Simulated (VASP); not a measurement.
# TiAu in VASP: a series of runs

TiAu is run at these levels: PBEsol; tasks: single point, electric field gradients.

Everything below comes from runs of VASP 6.6.1. Logs are shortened: lines on timing, memory, paths and dates and some standing lists are left out, and cuts for length are marked.

### 1 The cell of the first run

Symmetry: Pm-3m, No. 221, cubic system. The conventional cell has a = 3.254 Å, b = 3.254 Å, c = 3.254 Å, α = 90.00°, β = 90.00°, γ = 90.00°. Within 3.7 Å of Ti (site symmetry m-3m) lie 8 Au at 2.82 Å and 6 Ti at 3.25 Å. Within 3.7 Å of Au (site symmetry m-3m) lie 8 Ti at 2.82 Å and 6 Au at 3.25 Å.

### 2 Single point, PBEsol

Contents of POSCAR:

```
TiAu
1.0
    3.2540000000      0.0000000000      0.0000000000
    0.0000000000      3.2540000000      0.0000000000
    0.0000000000      0.0000000000      3.2540000000
Ti Au
1 1
Direct
    0.5000000000      0.5000000000      0.5000000000
    0.0000000000      0.0000000000      0.0000000000
```

Contents of INCAR.step1:

```
SYSTEM = TiAu
PREC = Accurate
ENCUT = 520
EDIFF = 1E-6
ISMEAR = -1
SIGMA = 0.08
LREAL = .FALSE.
LASPH = .TRUE.
NELM = 80
ALGO = Normal
ISIF = 2
LWAVE = .FALSE.
LCHARG = .TRUE.
LMAXMIX = 4
GGA = PS
NBANDS = 18
```

Contents of KPOINTS.step1:

```
regular mesh
0
G
  10 10 10
  0 0 0
```

Contents of INCAR.step2:

```
SYSTEM = TiAu
PREC = Accurate
ENCUT = 520
EDIFF = 1E-6
ISMEAR = -5
SIGMA = 0.08
LREAL = .FALSE.
LASPH = .TRUE.
NELM = 80
ALGO = Normal
ISIF = 2
LWAVE = .FALSE.
LCHARG = .FALSE.
LMAXMIX = 4
GGA = PS
LORBIT = 10
NBANDS = 18
NEDOS = 1001
ICHARG = 11
```

Contents of KPOINTS.step2:

```
regular mesh
0
G
  15 15 15
  0 0 0
```

Potentials or basis: VASP PAW PBE potentials, release 64 (Ti_sv, Au).

The run is started by

```sh
cat potpaw_PBE.64/Ti_sv/POTCAR potpaw_PBE.64/Au/POTCAR > POTCAR
cp INCAR.step1 INCAR
cp KPOINTS.step1 KPOINTS
mpirun -np 1 vasp_std > vasp.out
cp INCAR.step2 INCAR
cp KPOINTS.step2 KPOINTS
mpirun -np 1 vasp_std > vasp.out
```

OUTCAR:

```text
SYSTEM = TiAu
   PREC = Accurate
   ENCUT = 520
   EDIFF = 1E-6
   ISMEAR = -5
   LREAL = .FALSE.
   LASPH = .TRUE.
   NELM = 80
   ISIF = 2
   GGA = PS
   LORBIT = 10
   ICHARG = 11

 ion  position               nearest neighbor table
   1  0.500  0.500  0.500-   2 2.82   2 2.82   2 2.82   2 2.82   2 2.82   2 2.82   2 2.82   2 2.82

   2  0.000  0.000  0.000-   1 2.82   1 2.82   1 2.82   1 2.82   1 2.82   1 2.82   1 2.82   1 2.82

  LATTYP: Found a simple cubic cell.
 ALAT       =     3.2540000000

  Lattice vectors:

 A1 = (   3.2540000000,   0.0000000000,   0.0000000000)
 A2 = (   0.0000000000,   3.2540000000,   0.0000000000)
 A3 = (   0.0000000000,   0.0000000000,   3.2540000000)

Analysis of symmetry for initial positions (statically):
=====================================================================
 Subroutine PRICEL returns:
 Original cell was already a primitive cell.

 Routine SETGRP: Setting up the symmetry group for a
 simple cubic supercell.

 Subroutine GETGRP returns: Found 48 space group operations
 (whereof 48 operations were pure point group operations)
 out of a pool of 48 trial point group operations.

The static configuration has the point symmetry O_h .

Analysis of symmetry for dynamics (positions and initial velocities):
=====================================================================
 Subroutine PRICEL returns:
 Original cell was already a primitive cell.

 Routine SETGRP: Setting up the symmetry group for a
 simple cubic supercell.

 Subroutine GETGRP returns: Found 48 space group operations
 (whereof 48 operations were pure point group operations)
 out of a pool of 48 trial point group operations.

The dynamic configuration has the point symmetry O_h .

 Subroutine INISYM returns: Found 48 space group operations
 (whereof 48 operations are pure point group operations),
 and found     1 'primitive' translations

----------------------------------------------------------------------------------------

                                     Primitive cell

  volume of cell :      34.4550

  direct lattice vectors                    reciprocal lattice vectors
     3.254000000  0.000000000  0.000000000     0.307314075  0.000000000  0.000000000
     0.000000000  3.254000000  0.000000000     0.000000000  0.307314075  0.000000000
     0.000000000  0.000000000  3.254000000     0.000000000  0.000000000  0.307314075

  length of vectors
     3.254000000  3.254000000  3.254000000     0.307314075  0.307314075  0.307314075

  position of ions in fractional coordinates (direct lattice)
     0.500000000  0.500000000  0.500000000
     0.000000000  0.000000000  0.000000000

  ion indices of the primitive-cell ions
   primitive index   ion index
                 1           1
                 2           2

----------------------------------------------------------------------------------------

 KPOINTS: regular mesh

Automatic generation of k-mesh.
 Grid dimensions read from file:
 generate k-points for:   15   15   15

 Generating k-lattice:

  Cartesian coordinates                     Fractional coordinates (reciprocal lattice)
     0.020487605  0.000000000  0.000000000     0.066666667  0.000000000  0.000000000
     0.000000000  0.020487605  0.000000000     0.000000000  0.066666667  0.000000000
     0.000000000  0.000000000  0.020487605     0.000000000  0.000000000  0.066666667

  Length of vectors
     0.020487605  0.020487605  0.020487605

  Shift w.r.t. Gamma in fractional coordinates (k-lattice)
     0.000000000  0.000000000  0.000000000

 TETIRR: Found   1667 inequivalent tetrahedra from    20250

 Subroutine IBZKPT returns following result:
 ===========================================

 Found    120 irreducible k-points:

 Following reciprocal coordinates:
            Coordinates               Weight
  0.000000  0.000000  0.000000      1.000000
  0.066667  0.000000  0.000000      6.000000
  0.133333  0.000000  0.000000      6.000000
  0.200000  0.000000  0.000000      6.000000
  0.266667  0.000000  0.000000      6.000000
  0.333333  0.000000  0.000000      6.000000
[... 16 lines left out ...]
  0.266667  0.200000  0.000000     24.000000
  0.333333  0.200000  0.000000     24.000000
 [... further k-points ...]
   k-points           NKPTS =    120   k-points in BZ     NKDIM =    120   number of bands    NBANDS=     18
   number of dos      NEDOS =   1001   number of ions     NIONS =      2
   total plane-waves  NPLWV =  13824
   dimension x,y,z NGX =    24 NGY =   24 NGZ =   24
   dimension x,y,z NGXF=    48 NGYF=   48 NGZF=   48
   ions per type =               1   1
   NGX,Y,Z   is equivalent  to a cutoff of  12.26, 12.26, 12.26 a.u.
   NGXF,Y,Z  is equivalent  to a cutoff of  24.52, 24.52, 24.52 a.u.
 SYSTEM =  TiAu
   PREC   = accura    normal or accurate (medium, high low for compatibility)
   ISTART =      0    job   : 0-new  1-cont  2-samecut
   ICHARG =     11    charge: 1-file 2-atom 10-const
   ISPIN  =      1    spin polarized calculation?
   LNONCOLLINEAR =      F non collinear calculations
   LSORBIT =      F    spin-orbit coupling
   LASPH  =      T    aspherical Exc in radial PAW
   ENCUT  =  520.0 eV  38.22 Ry    6.18 a.u.   6.05  6.05  6.05*2*pi/ulx,y,z
   NELM   =     80;   NELMIN=  2; NELMDL=  0     # of ELM steps
   EDIFF  = 0.1E-05   stopping-criterion for ELM
   LREAL  =      F    real-space projection
   EDIFFG = 0.1E-04   stopping-criterion for IOM
   NSW    =      0    number of steps for IOM
   IBRION =     -1    ionic relax: 0-MD 1-quasi-New 2-CG
   NFREE  =      0    steps in history (QN), initial steepest desc. (CG)
   ISIF   =      2    stress and relaxation
   ISYM   =      2    0-nonsym 1-usesym 2-fastsym
   POTIM  = 0.5000    time-step for ionic-motion
   TEBEG  =    0.0;   TEEND  =   0.0 temperature during run
   PSTRESS=    0.0 pullay stress
   NELECT =      23.0000    total number of electrons
   NUPDOWN=      -1.0000    fix difference up-down
   EMIN   =  10.00;   EMAX   =-10.00  energy-range for DOS
   EFERMI =   0.00;   METHOD = LEGACY
   ISMEAR =    -5;   SIGMA  =   0.08  broadening in eV -4-tet -1-fermi 0-gaus
   EFERMI_NEDOS =   21; number of points for ismear=-14 and -15
   IALGO  =     38    algorithm
   IMIX   =      4    mixing-type and parameters
     AMIX     =   0.40;   BMIX     =  1.00
     AMIX_MAG =   1.60;   BMIX_MAG =  1.00
  volume/ion in A,a.u.               =      17.23       116.26
  Fermi-wavevector in a.u.,A,eV,Ry     =   1.430759  2.703743 27.852106  2.047072
  Thomas-Fermi vector in A             =   2.550570
   LORBIT       =     10    0 simple, 1 ext, 2 COOP (PROOUT), +10 PAW based schemes
   GGA     = PS    functional components
   LHFCALC =     F    Hartree Fock is set to
   AEXX    =    0.0000 exact exchange contribution
   IVDW    =     0    specifies the selected vdW correction
   LEPSILON=     F    determine dielectric tensor
   LRPA    =     F    only Hartree local field effects (RPA)
 non-spin polarized calculation
 Fermi weights with tetrahedron method with Bloechl corrections
  energy-cutoff  :      520.00
  volume of cell :       34.46
 maximum number of plane-waves:       948

 number of electron      23.0000002 magnetization

 Free energy of the ion-electron system (eV)
  ---------------------------------------------------
  ext. energy  EPLUGINS =         0.00000000
  ---------------------------------------------------
  free energy    TOTEN  =       -12.91811724 eV

  energy without entropy =      -12.91811724  energy(sigma->0) =      -12.91811724

 E-fermi :   9.1709     XC(G=0): -12.2615

 val. band max:        9.2128748079   @ k =   0.2667   0.2667   0.2000
 cond. band min:       9.1622103289   @ k =   0.2667   0.1333   0.1333
 fundamental gap:     -0.0506644790
 Fermi energy:         9.1709381980

 k-point     1 :       0.0000    0.0000    0.0000
  band No.  band energies     occupation
      1     -48.0945      2.00000
      2     -24.3693      2.00000
      3     -24.3693      2.00000
      4     -24.3693      2.00000
      5       0.4833      2.00000
      6       2.9574      2.00000
[... 10 lines left out ...]
     17      15.8528      0.00000
     18      15.8528      0.00000

 k-point     2 :       0.0667    0.0000    0.0000
  band No.  band energies     occupation
      1     -48.0940      2.00000
      2     -24.3751      2.00000
      3     -24.3690      2.00000
      4     -24.3690      2.00000
      5       0.5613      2.00000
      6       2.9801      2.00000
[... 10 lines left out ...]
     17      16.0703      0.00000
     18      16.0703      0.00000

 k-point     3 :       0.1333    0.0000    0.0000
  band No.  band energies     occupation
      1     -48.0926      2.00000
      2     -24.3912      2.00000
      3     -24.3681      2.00000
      4     -24.3681      2.00000
      5       0.7897      2.00000
      6       3.0458      2.00000
[... 10 lines left out ...]
     17      16.6626      0.00000
     18      16.6626      0.00000

 k-point     4 :       0.2000    0.0000    0.0000
  band No.  band energies     occupation
      1     -48.0906      2.00000
      2     -24.4149      2.00000
      3     -24.3667      2.00000
      4     -24.3667      2.00000
      5       1.1500      2.00000
      6       3.1470      2.00000
[... 375 lines left out ...]
      4     -24.3635      2.00000
      5       1.7395      2.00000
      6       3.3726      2.00000
[... 10 lines left out ...]
     17      15.0969      0.00000
     18      18.5618      0.00000

 k-point    23 :       0.2667    0.2000    0.0000
  band No.  band energies     occupation
      1     -48.0848      2.00000
      2     -24.4370      2.00000
      3     -24.4075      2.00000
      4     -24.3616      2.00000
      5       2.1115      2.00000
      6       3.4701      2.00000
[... 10 lines left out ...]
     17      15.5698      0.00000
     18      19.3211      0.00000

 k-point    24 :       0.3333    0.2000    0.0000
  band No.  band energies     occupation
      1     -48.0827      2.00000
      2     -24.4616      2.00000
      3     -24.4053      2.00000
      4     -24.3597      2.00000
      5       2.4716      2.00000
      6       3.5445      2.00000
[... 10 lines left out ...]
     17      16.2994      0.00000
     18      20.2256      0.00000

 [... further k-points ...]
[... 5 lines left out ...]
  --------------------------------------------------------------------------------------
  -------------------------------------------------------------------------------------
  Total       -1.2463080     -1.2463080     -1.2463080     -0.0000000     -0.0000000      0.0000000
  in kB      -57.9539869    -57.9539869    -57.9539869     -0.0000000     -0.0000000      0.0000000
  external PRESSURE =     -57.9539869 kB  Pullay stress =       0.0000000 kB

 VOLUME and BASIS-vectors are now :
 -----------------------------------------------------------------------------
  energy-cutoff  :      520.00
  volume of cell :       34.46
      direct lattice vectors                 reciprocal lattice vectors
     3.254000000  0.000000000  0.000000000     0.307314075  0.000000000  0.000000000
     0.000000000  3.254000000  0.000000000     0.000000000  0.307314075  0.000000000
     0.000000000  0.000000000  3.254000000     0.000000000  0.000000000  0.307314075

 POSITION                                       TOTAL-FORCE (eV/Angst)
 -----------------------------------------------------------------------------------
      1.62700      1.62700      1.62700         0.000000      0.000000      0.000000
      0.00000      0.00000      0.00000         0.000000      0.000000      0.000000
 -----------------------------------------------------------------------------------
    total drift:                                0.000000      0.000000     -0.000000

  FREE ENERGIE OF THE ION-ELECTRON SYSTEM (eV)
  ---------------------------------------------------
  free  energy   TOTEN  =       -12.9181172352 eV

  energy  without entropy=      -12.9181172352  energy(sigma->0) =      -12.91811724

 total charge

# of ion       s       p       d       tot
------------------------------------------
    1        2.187   6.118   1.798  10.104
    2        0.727   0.470   8.588   9.784
--------------------------------------------------
tot          2.914   6.588  10.386  19.888
```

Wall time 56 s (1 thread of Intel Xeon Platinum 8259CL at 2.50GHz (Skylake/Cascade Lake), shared host); peak memory 0.19 GiB.

Results:

```yaml
Valence_electrons_inside_the_program's_atomic_spheres: Ti 10.10; Au 9.78
```

Caveat: the PAW data sets were made with another functional, which shifts forces and pressure a little; spin-orbit coupling is left out, which moves the levels of the heavy elements; tetrahedron occupations give inexact forces and stress in metals.

### 3 Electric field gradients, PBEsol (zz strain of -2 %)

Contents of INCAR:

```
PREC = Accurate
ENCUT = 520
EDIFF = 1E-8
ISMEAR = -1
SIGMA = 0.08
LREAL = False
LASPH = True
NELM = 100
ALGO = Normal
ISIF = 2
LWAVE = False
LCHARG = False
GGA = PS
LEFG = True
NBANDS = 18
```

Contents of KPOINTS:

```
regular mesh
0
Gamma
  10 10 10
```

Changes to POSCAR since step 2:

```diff
@@ -4,3 +4,3 @@
     0.0000000000      3.2540000000      0.0000000000
-    0.0000000000      0.0000000000      3.2540000000
+    0.0000000000      0.0000000000      3.1889200000
 Ti Au
```

Potentials or basis: VASP PAW PBE potentials, release 64 (Ti_sv, Au).

The run is started by

```sh
cat potpaw_PBE.64/Ti_sv/POTCAR potpaw_PBE.64/Au/POTCAR > POTCAR
mpirun -np 1 vasp_std > vasp.out
```

OUTCAR:

```text
PREC = Accurate
   ENCUT = 520
   EDIFF = 1E-8
   ISMEAR = -1
   LREAL = False
   LASPH = True
   NELM = 100
   ISIF = 2
   GGA = PS

 ion  position               nearest neighbor table
   1  0.500  0.500  0.500-   2 2.80   2 2.80   2 2.80   2 2.80   2 2.80   2 2.80   2 2.80   2 2.80

   2  0.000  0.000  0.000-   1 2.80   1 2.80   1 2.80   1 2.80   1 2.80   1 2.80   1 2.80   1 2.80

  LATTYP: Found a simple tetragonal cell.
 ALAT       =     3.2540000000
 C/A-ratio  =     0.9800000000

  Lattice vectors:

[... 716 lines left out ...]
  FREE ENERGIE OF THE ION-ELECTRON SYSTEM (eV)
  ---------------------------------------------------
  free  energy   TOTEN  =       -12.9717965855 eV

  energy  without entropy=      -12.9009262027  energy(sigma->0) =      -12.93636139

 Electric field gradients (V/A^2)
---------------------------------------------------------------------
 ion       V_xx      V_yy      V_zz      V_xy      V_xz      V_yz
---------------------------------------------------------------------
   1       1.220     1.220    -2.439     0.000     0.000    -0.000
   2      -2.292    -2.292     4.584    -0.000    -0.000     0.000
---------------------------------------------------------------------

 Electric field gradients after diagonalization (V/A^2)
 (convention: |V_zz| > |V_xx| > |V_yy|)
----------------------------------------------------------------------
 ion       V_xx      V_yy      V_zz     asymmetry (V_yy - V_xx)/ V_zz
----------------------------------------------------------------------
   1       1.220     1.220    -2.439       0.000
   2      -2.292    -2.292     4.584       0.000
----------------------------------------------------------------------

           NMR quadrupolar parameters

 Cq : quadrupolar parameter    Cq=e*Q*V_zz/h
 eta: asymmetry parameters     (V_yy - V_xx)/ V_zz
 Q  : nuclear electric quadrupole moment in mb (millibarn)
----------------------------------------------------------------------
 ion       Cq(MHz)       eta       Q (mb)
----------------------------------------------------------------------
   1      -0.006       0.000       1.000
   2       0.011       0.000       1.000
----------------------------------------------------------------------
```

Run time: 95 s. Hardware: 1 thread of Intel Xeon 6975P-C, shared host; peak memory 0.2 GiB.

Results:

```yaml
Free_energy: -12.9718 eV
Pressure: -2.1 GPa
Band_gap_on_the_k_mesh: zero (an odd number of electrons rules out a gap without spin polarisation)
Largest_electric_field_gradient_by_atom: Ti -2.4; Au +4.6 V/Å²
```

Stress tensor (GPa, compression positive):
```
-1.98  0.00  0.00
 0.00 -1.98  0.00
 0.00  0.00 -2.30
```

Electric field gradients, principal values (V/Å²):
```tsv
atom	least	middle	greatest (by size)
1 Ti	1.220	1.220	-2.439
2 Au	-2.292	-2.292	4.584
```

Caveat: the cell differs from its parent crystal (zz strain of -2 %); without QUAD_EFG the Cq values of the log hold for a quadrupole moment of 1 mb, not for the nuclei; the PAW data sets were made with another functional, which shifts forces and pressure a little; spin-orbit coupling is left out, which moves the levels of the heavy elements.

(Continued in part 2 of 2.)
